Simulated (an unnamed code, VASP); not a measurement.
# BP in two plane-wave programs

One calculation is typed for both programs; each brings its own data sets. How far apart do they land? The cell is taken from a series of runs on this material, whose earlier steps may have relaxed, scaled, displaced or heated it; both programs get it as it stands.

Program: the unnamed code. Level of theory: plane waves, with VASP 6.6.1 beside it; PBE. Results are calculated unless marked as measured.

**1. The starting structure**

Symmetry: I-4m2, No. 119, tetragonal system. Conventional cell: a = 3.248 Å, b = 3.248 Å, c = 4.529 Å, α = 90.00°, β = 90.00°, γ = 90.00°. Nearest to B lie 4 P at 1.98 Å. P has 4 B at 1.98 Å nearest. Farther neighbours are not listed.

**2. The unnamed code: zone-centre phonons, PBE, pair 1**

The unnamed code runs on its PAW soft_1 files.

Second derivatives magnify differences that forces hide, and they need a tight electronic threshold.

Contents of input.yaml:

```yaml
crystal:
  lattice:
    - [0.0, 2.2968465218, 2.2643867274]
    - [2.2968465218, 0.0, 2.2643867274]
    - [2.2968465218, 2.2968465218, 0.0]
  atoms:
    - { symbol: B, position: [0.0, 0.0, 0.0] }
    - { symbol: P, position: [0.75, 0.75, 0.75] }
kpoints:
  mp_grid: { grid: [12, 12, 12] }
hamiltonian:
  xc: pbe
  pseudopotentials: { kind: paw, paw: { folder: soft_1 } }
scf:
  occupations: { method: fixed }
output:
  eigenvalues: true
phonons:
  method: dfpt
  dielectric: true
  rigid_motions: translations
```

Run with:

```bash
$ dft run input.yaml --threads 4 --pin off --max-ram 10240MiB --backend cpu --events-out ev --progress --plain --runs-dir out
```

Numbers of over 12 decimals in the logs are rounded to 6 here.

What it wrote:

```text
Engine: dft, aarch64-unknown-linux-gnu
Pseudopotentials: kind: paw
Pseudopotential: B, paw, valence charge 3, recommended cutoff 420 eV (normal), soft_1/B.paw
Pseudopotential: P, paw, valence charge 5, recommended cutoff 420 eV (normal), soft_1/P.paw
Functional definition: PBE
  parameter kappa = 0.804
  parameter beta = 0.066725
  exchange = pbe_x(kappa = kappa, mu = beta*pi^2/3)
  correlation = pbe_c(beta = beta)
Crystal: 2 atoms, lattice volume = 23.892 Å³
Basis set: ecut = 420 eV, 459 PW (Γ), exchange–correlation on 48×48×48 points (8 copies of the dense FFT grid, shifted against one another)
Bands: 8, of which v1, the nominal top of the filled ones, is band 4 counted from 1 (3 counted from 0)
Symmetry: 8 space group operations
k-points: 868 of 1728 (irreducible under 1 space group operation, time reversal used)
Non-local potential: B, projectors of the file, l = 0: 2, l = 1: 2, l = 2: 1
Non-local potential: P, projectors of the file, l = 0: 2, l = 1: 2, l = 2: 1
PAW form: soft (Blöchl's): semilocal exchange-correlation on the pseudo side does not see the compensation charge
PAW one-centre angular grid: B, 110 points (default); XC on 64 Gauss nodes
PAW one-centre angular grid: P, 110 points (default); XC on 64 Gauss nodes
Initial density: superposition of atomic densities (chi_scale 0.1, normalization cell, long waves kept (reshape's long-wave potential 0.00 eV rms))
Initial wavefunctions: pseudopotential atomic-orbital guess
Functional: x = pbe(κ = 0.804, μ = 0.219515), c = pbe(β = 0.066725)
SCF iter   1: F=—  HF=-913.106505 eV  |F-HF|=—  |Δ(HF+E_count)|=         —  Δρ=8.79e-2  dr2=2.08e0  ethr=3.10e-3  ⟨swp⟩=5.1  Hψ=50497  notcnv=0  defer=1677
preconditioner: auto → none  [insulator: Δε(μ)=1.715 eV  Ē_g=12.747 eV  n_scr=0 (ndim 8)  ℏωp=21.5 eV  f_vac=0.000  ε∞_Penn≈3.8]
SCF iter   2: F=—  HF=-912.483152 eV  |F-HF|=—  |Δ(HF+E_count)|=   6.23e-1  Δρ=2.98e-2  dr2=1.61e-1  ethr=3.10e-3  ⟨swp⟩=2.4  Hψ=19375  notcnv=0  defer=1507
SCF iter   3: F=—  HF=-912.446038 eV  |F-HF|=—  |Δ(HF+E_count)|=   3.71e-2  Δρ=1.21e-2  dr2=2.24e-2  ethr=2.02e-3  ⟨swp⟩=3.0  Hψ=11968  notcnv=0  defer=1701
SCF iter   4: F=—  HF=-912.442761 eV  |F-HF|=—  |Δ(HF+E_count)|=   3.28e-3  Δρ=1.42e-3  dr2=2.33e-4  ethr=2.80e-4  ⟨swp⟩=2.6  Hψ=10192  notcnv=0  defer=1729
SCF iter   5: F=—  HF=-912.442839 eV  |F-HF|=—  |Δ(HF+E_count)|=   7.87e-5  Δρ=1.30e-4  dr2=2.24e-6  ethr=2.92e-6  ⟨swp⟩=2.5  Hψ=11918  notcnv=0  defer=1733
SCF iter   6: F=—  HF=-912.442841 eV  |F-HF|=—  |Δ(HF+E_count)|=   1.64e-6  Δρ=1.25e-5  dr2=5.37e-8  ethr=2.80e-8  ⟨swp⟩=2.3  Hψ=10124  notcnv=0  defer=1631
SCF iter   7: F=—  HF=-912.442841 eV  |F-HF|=—  |Δ(HF+E_count)|=   1.65e-7  Δρ=1.47e-6  dr2=4.09e-10  ethr=6.71e-10  ⟨swp⟩=2.8  Hψ=10560  notcnv=0  defer=1542
SCF iter   8: F=-912.442841 eV  HF=-912.442841 eV  |F-HF|=6.82e-13  |Δ(HF+E_count)|=  2.34e-10  Δρ=7.76e-8  dr2=1.62e-12  ethr=1.25e-12  ⟨swp⟩=9.6  Hψ=51447  notcnv=0
SCF 1 converged in 8 iterations: F = -912.442841 eV  dr2 = 1.62e-12
  greatest PAW one-centre occupation: 0.765 electrons in one spin orbital (limit 2), on the P atom at site 1 (counted from 0), in its partial waves of l = 0
NSCF: frozen V_eff on 3 k-points
DFPT response loops at Γ: preconditioner auto → none (the input reference at scf.mixing.eps_inf says where Resta's filter doesn't serve); β = 0.50; Broyden in place of MSR1
── the response to a field inside a basis, on 12×12×12 k-points: an SCF that follows is theirs, and a resumed run solves both again ──
Bands: 5, of which v1, the nominal top of the filled ones, is band 4 counted from 1 (3 counted from 0)
k-points: 468 of 1728 (irreducible under 2 space group operations, time reversal used)
Initial density: handed on by an earlier stage of this run
Initial wavefunctions: pseudopotential atomic-orbital guess (no wavefunctions were taken with the density)
Eigensolver: Dense (468 Hₖ)
SCF iter   1: F=—  HF=-912.442928 eV  |F-HF|=—  |Δ(HF+E_count)|=         —  Δρ=1.01e-4  dr2=3.08e-7  ethr=1.00e-1
preconditioner: auto → none  [insulator: Δε(μ)=1.254 eV  Ē_g=9.787 eV  n_scr=0 (ndim 8)  ℏωp=21.5 eV  f_vac=0.000  ε∞_Penn≈5.8]
SCF iter   2: F=-912.442930 eV  HF=-912.442929 eV  |F-HF|=3.98e-7  |Δ(HF+E_count)|=   1.15e-6  Δρ=5.18e-5  dr2=8.43e-8  ethr=3.85e-9
SCF 1 converged in 2 iterations: F = -912.442930 eV  dr2 = 8.43e-8
DFPT response loops at Γ: mixed as the last ones told, above
SCF converged after 8 iterations
Free energy (F): -912.442841 eV
Harris-Foulkes:  -912.442841 eV  (|F-HF|=6.82e-13)
Internal energy: -912.442841 eV  (E = F + TS)
E sigma→0 (E₀):  -912.442841 eV
Fermi energy:    9.032137 eV
--- Per-component energies (eV) ---
  E_band       = 20.297363
  E_kinetic    = 119.538419
  E_local      = -63.184774  (includes V_loc(G=0)·N_el)
  E_nonlocal   = 39.806804
  E_hartree    = 17.431634
  E_xc         = -106.441809
  E_vxc        = -100.589196  (∫ρ·V_xc dr)
  E_paw        = -636.213809  (= ΣΔE_a)
  E_vpaw       = -10.137155  (= ΣTr[D̂ρ^β])
  E_aug_tail   = 0.000006  (compensation charges beyond the density's cutoff)
  E_ewald      = -283.379311
  E_smearing   = -0.000000  (= −TS)
  E_closure    = 0.000000  (closes the sum)
  Σ components = -912.442841   (vs F -912.442841, Δ=0.00e0)
--- Band table (eV; the first three rows and the last of 868) ---
  k-point 0: bands = ["-6.3166", "8.8965", "8.8965", "9.0321", "12.2609", "12.3418", "12.3418", "15.9705"]
  k-point 1: bands = ["-6.1937", "7.9904", "8.6841", "8.7847", "12.5492", "12.6277", "12.6775", "16.3542"]
  k-point 2: bands = ["-5.8283", "6.1443", "8.2327", "8.3481", "12.8568", "13.2076", "13.2124", "17.3206"]
  k-point 867: bands = ["-3.0772", "0.0697", "7.1244", "7.3008", "12.5626", "13.5696", "13.7281", "18.9865"]
--- Phonons (Γ-DFPT): 4 representative perturbations + reference, on 868 of 1728 k-points (Σ response iterations 12) ---
  k mesh reduced under 1 symmetry operation, with k and −k counted as one. Each operation leaves every solved perturbation unchanged. A smaller set is not considered because the run solves the response to a homogeneous field
  ASR residual: 4.681e-5 → 0.000e0 eV/Å²; symmetrization residual: 3.351e-7 eV/Å²
  ASR residual per site (eV/Å²): 4.68e-5 2.61e-5
  Γ frequencies (cm⁻¹): 0.00 0.00 0.00 786.28 786.28 788.09
  ε∞ (high-frequency dielectric tensor):
        9.244932    -0.000000    -0.000000
       -0.000000     9.244932    -0.000000
       -0.000000    -0.000000     9.024755
  ε⁰ (static dielectric tensor: ions relaxed, cell fixed):
        9.324033    -0.000000    -0.000000
       -0.000000     9.324033    -0.000000
       -0.000000    -0.000000     9.110036
  ε⁰ − ε∞ (ionic part):
        0.079101    -0.000000     0.000000
       -0.000000     0.079101    -0.000000
        0.000000    -0.000000     0.085281
  softest optical mode at Γ: 786.28 cm⁻¹; the repairs (sum rule, projections) moved no ω² at Γ by more than (1.11 cm⁻¹)²
  Born effective charges Z* (e; rows j = field, columns β = displacement):
    site 0:
        -0.43620    0.00000   -0.00000
         0.00000   -0.43620   -0.00000
        -0.00000   -0.00000   -0.45396
    site 1:
         0.43620   -0.00000    0.00000
        -0.00000    0.43620    0.00000
         0.00000    0.00000    0.45396
  Z* charge neutrality: 1.281e-4 e pre-enforcement
  solved inside a basis spanned on kpoints, on 12×12×12 k-points, its susceptibility summed on 16×16×16: ε∞ is read to err by 2.5e-2, Z* by 5.4e-3 e (field_mesh: kpoints solves on kpoints); Z* is corrected for what the basis lacks
  optical modes at Γ without the LO–TO term, one row a degenerate level:
      ω (cm⁻¹)  modes    IR ((D/Å)²/amu)
        786.28      2             1.0956
        788.09      1             0.5933
  optical modes at Γ + LO–TO along q̂ = [1.0000, 0.0000, 0.0000]:
      ω (cm⁻¹)  modes    IR ((D/Å)²/amu)
        786.28      1             0.5478
        788.09      1             0.5933
        789.64      1             0.5478
  optical modes at Γ + LO–TO along q̂ = [0.0000, 1.0000, 0.0000]:
      ω (cm⁻¹)  modes    IR ((D/Å)²/amu)
        786.28      1             0.5478
        788.09      1             0.5933
        789.64      1             0.5478
  optical modes at Γ + LO–TO along q̂ = [0.0000, 0.0000, 1.0000]:
      ω (cm⁻¹)  modes    IR ((D/Å)²/amu)
        786.28      2             1.0956
        791.80      1             0.5933
```

Run time: 30 s. Hardware: 4 threads of Arm Neoverse V2, shared host; peak memory 1 GiB.

(Part 1 of 3 ends here.)

[Lines on the potential files, build, host, timing and source positions are cut from VASP's logs without a mark.]

[Logs are printed without paths, hosts, clocks, repeated set-up lines and the standing remarks that a program may print on its own settings, such as how far it seeks lower states.]

[Hosts, paths, dates, database ids (printed as entryN), source tags and the programs' standing remarks are cut or masked in the printed files.]

[VASP runs that did not converge can be left out without a line of their own.]
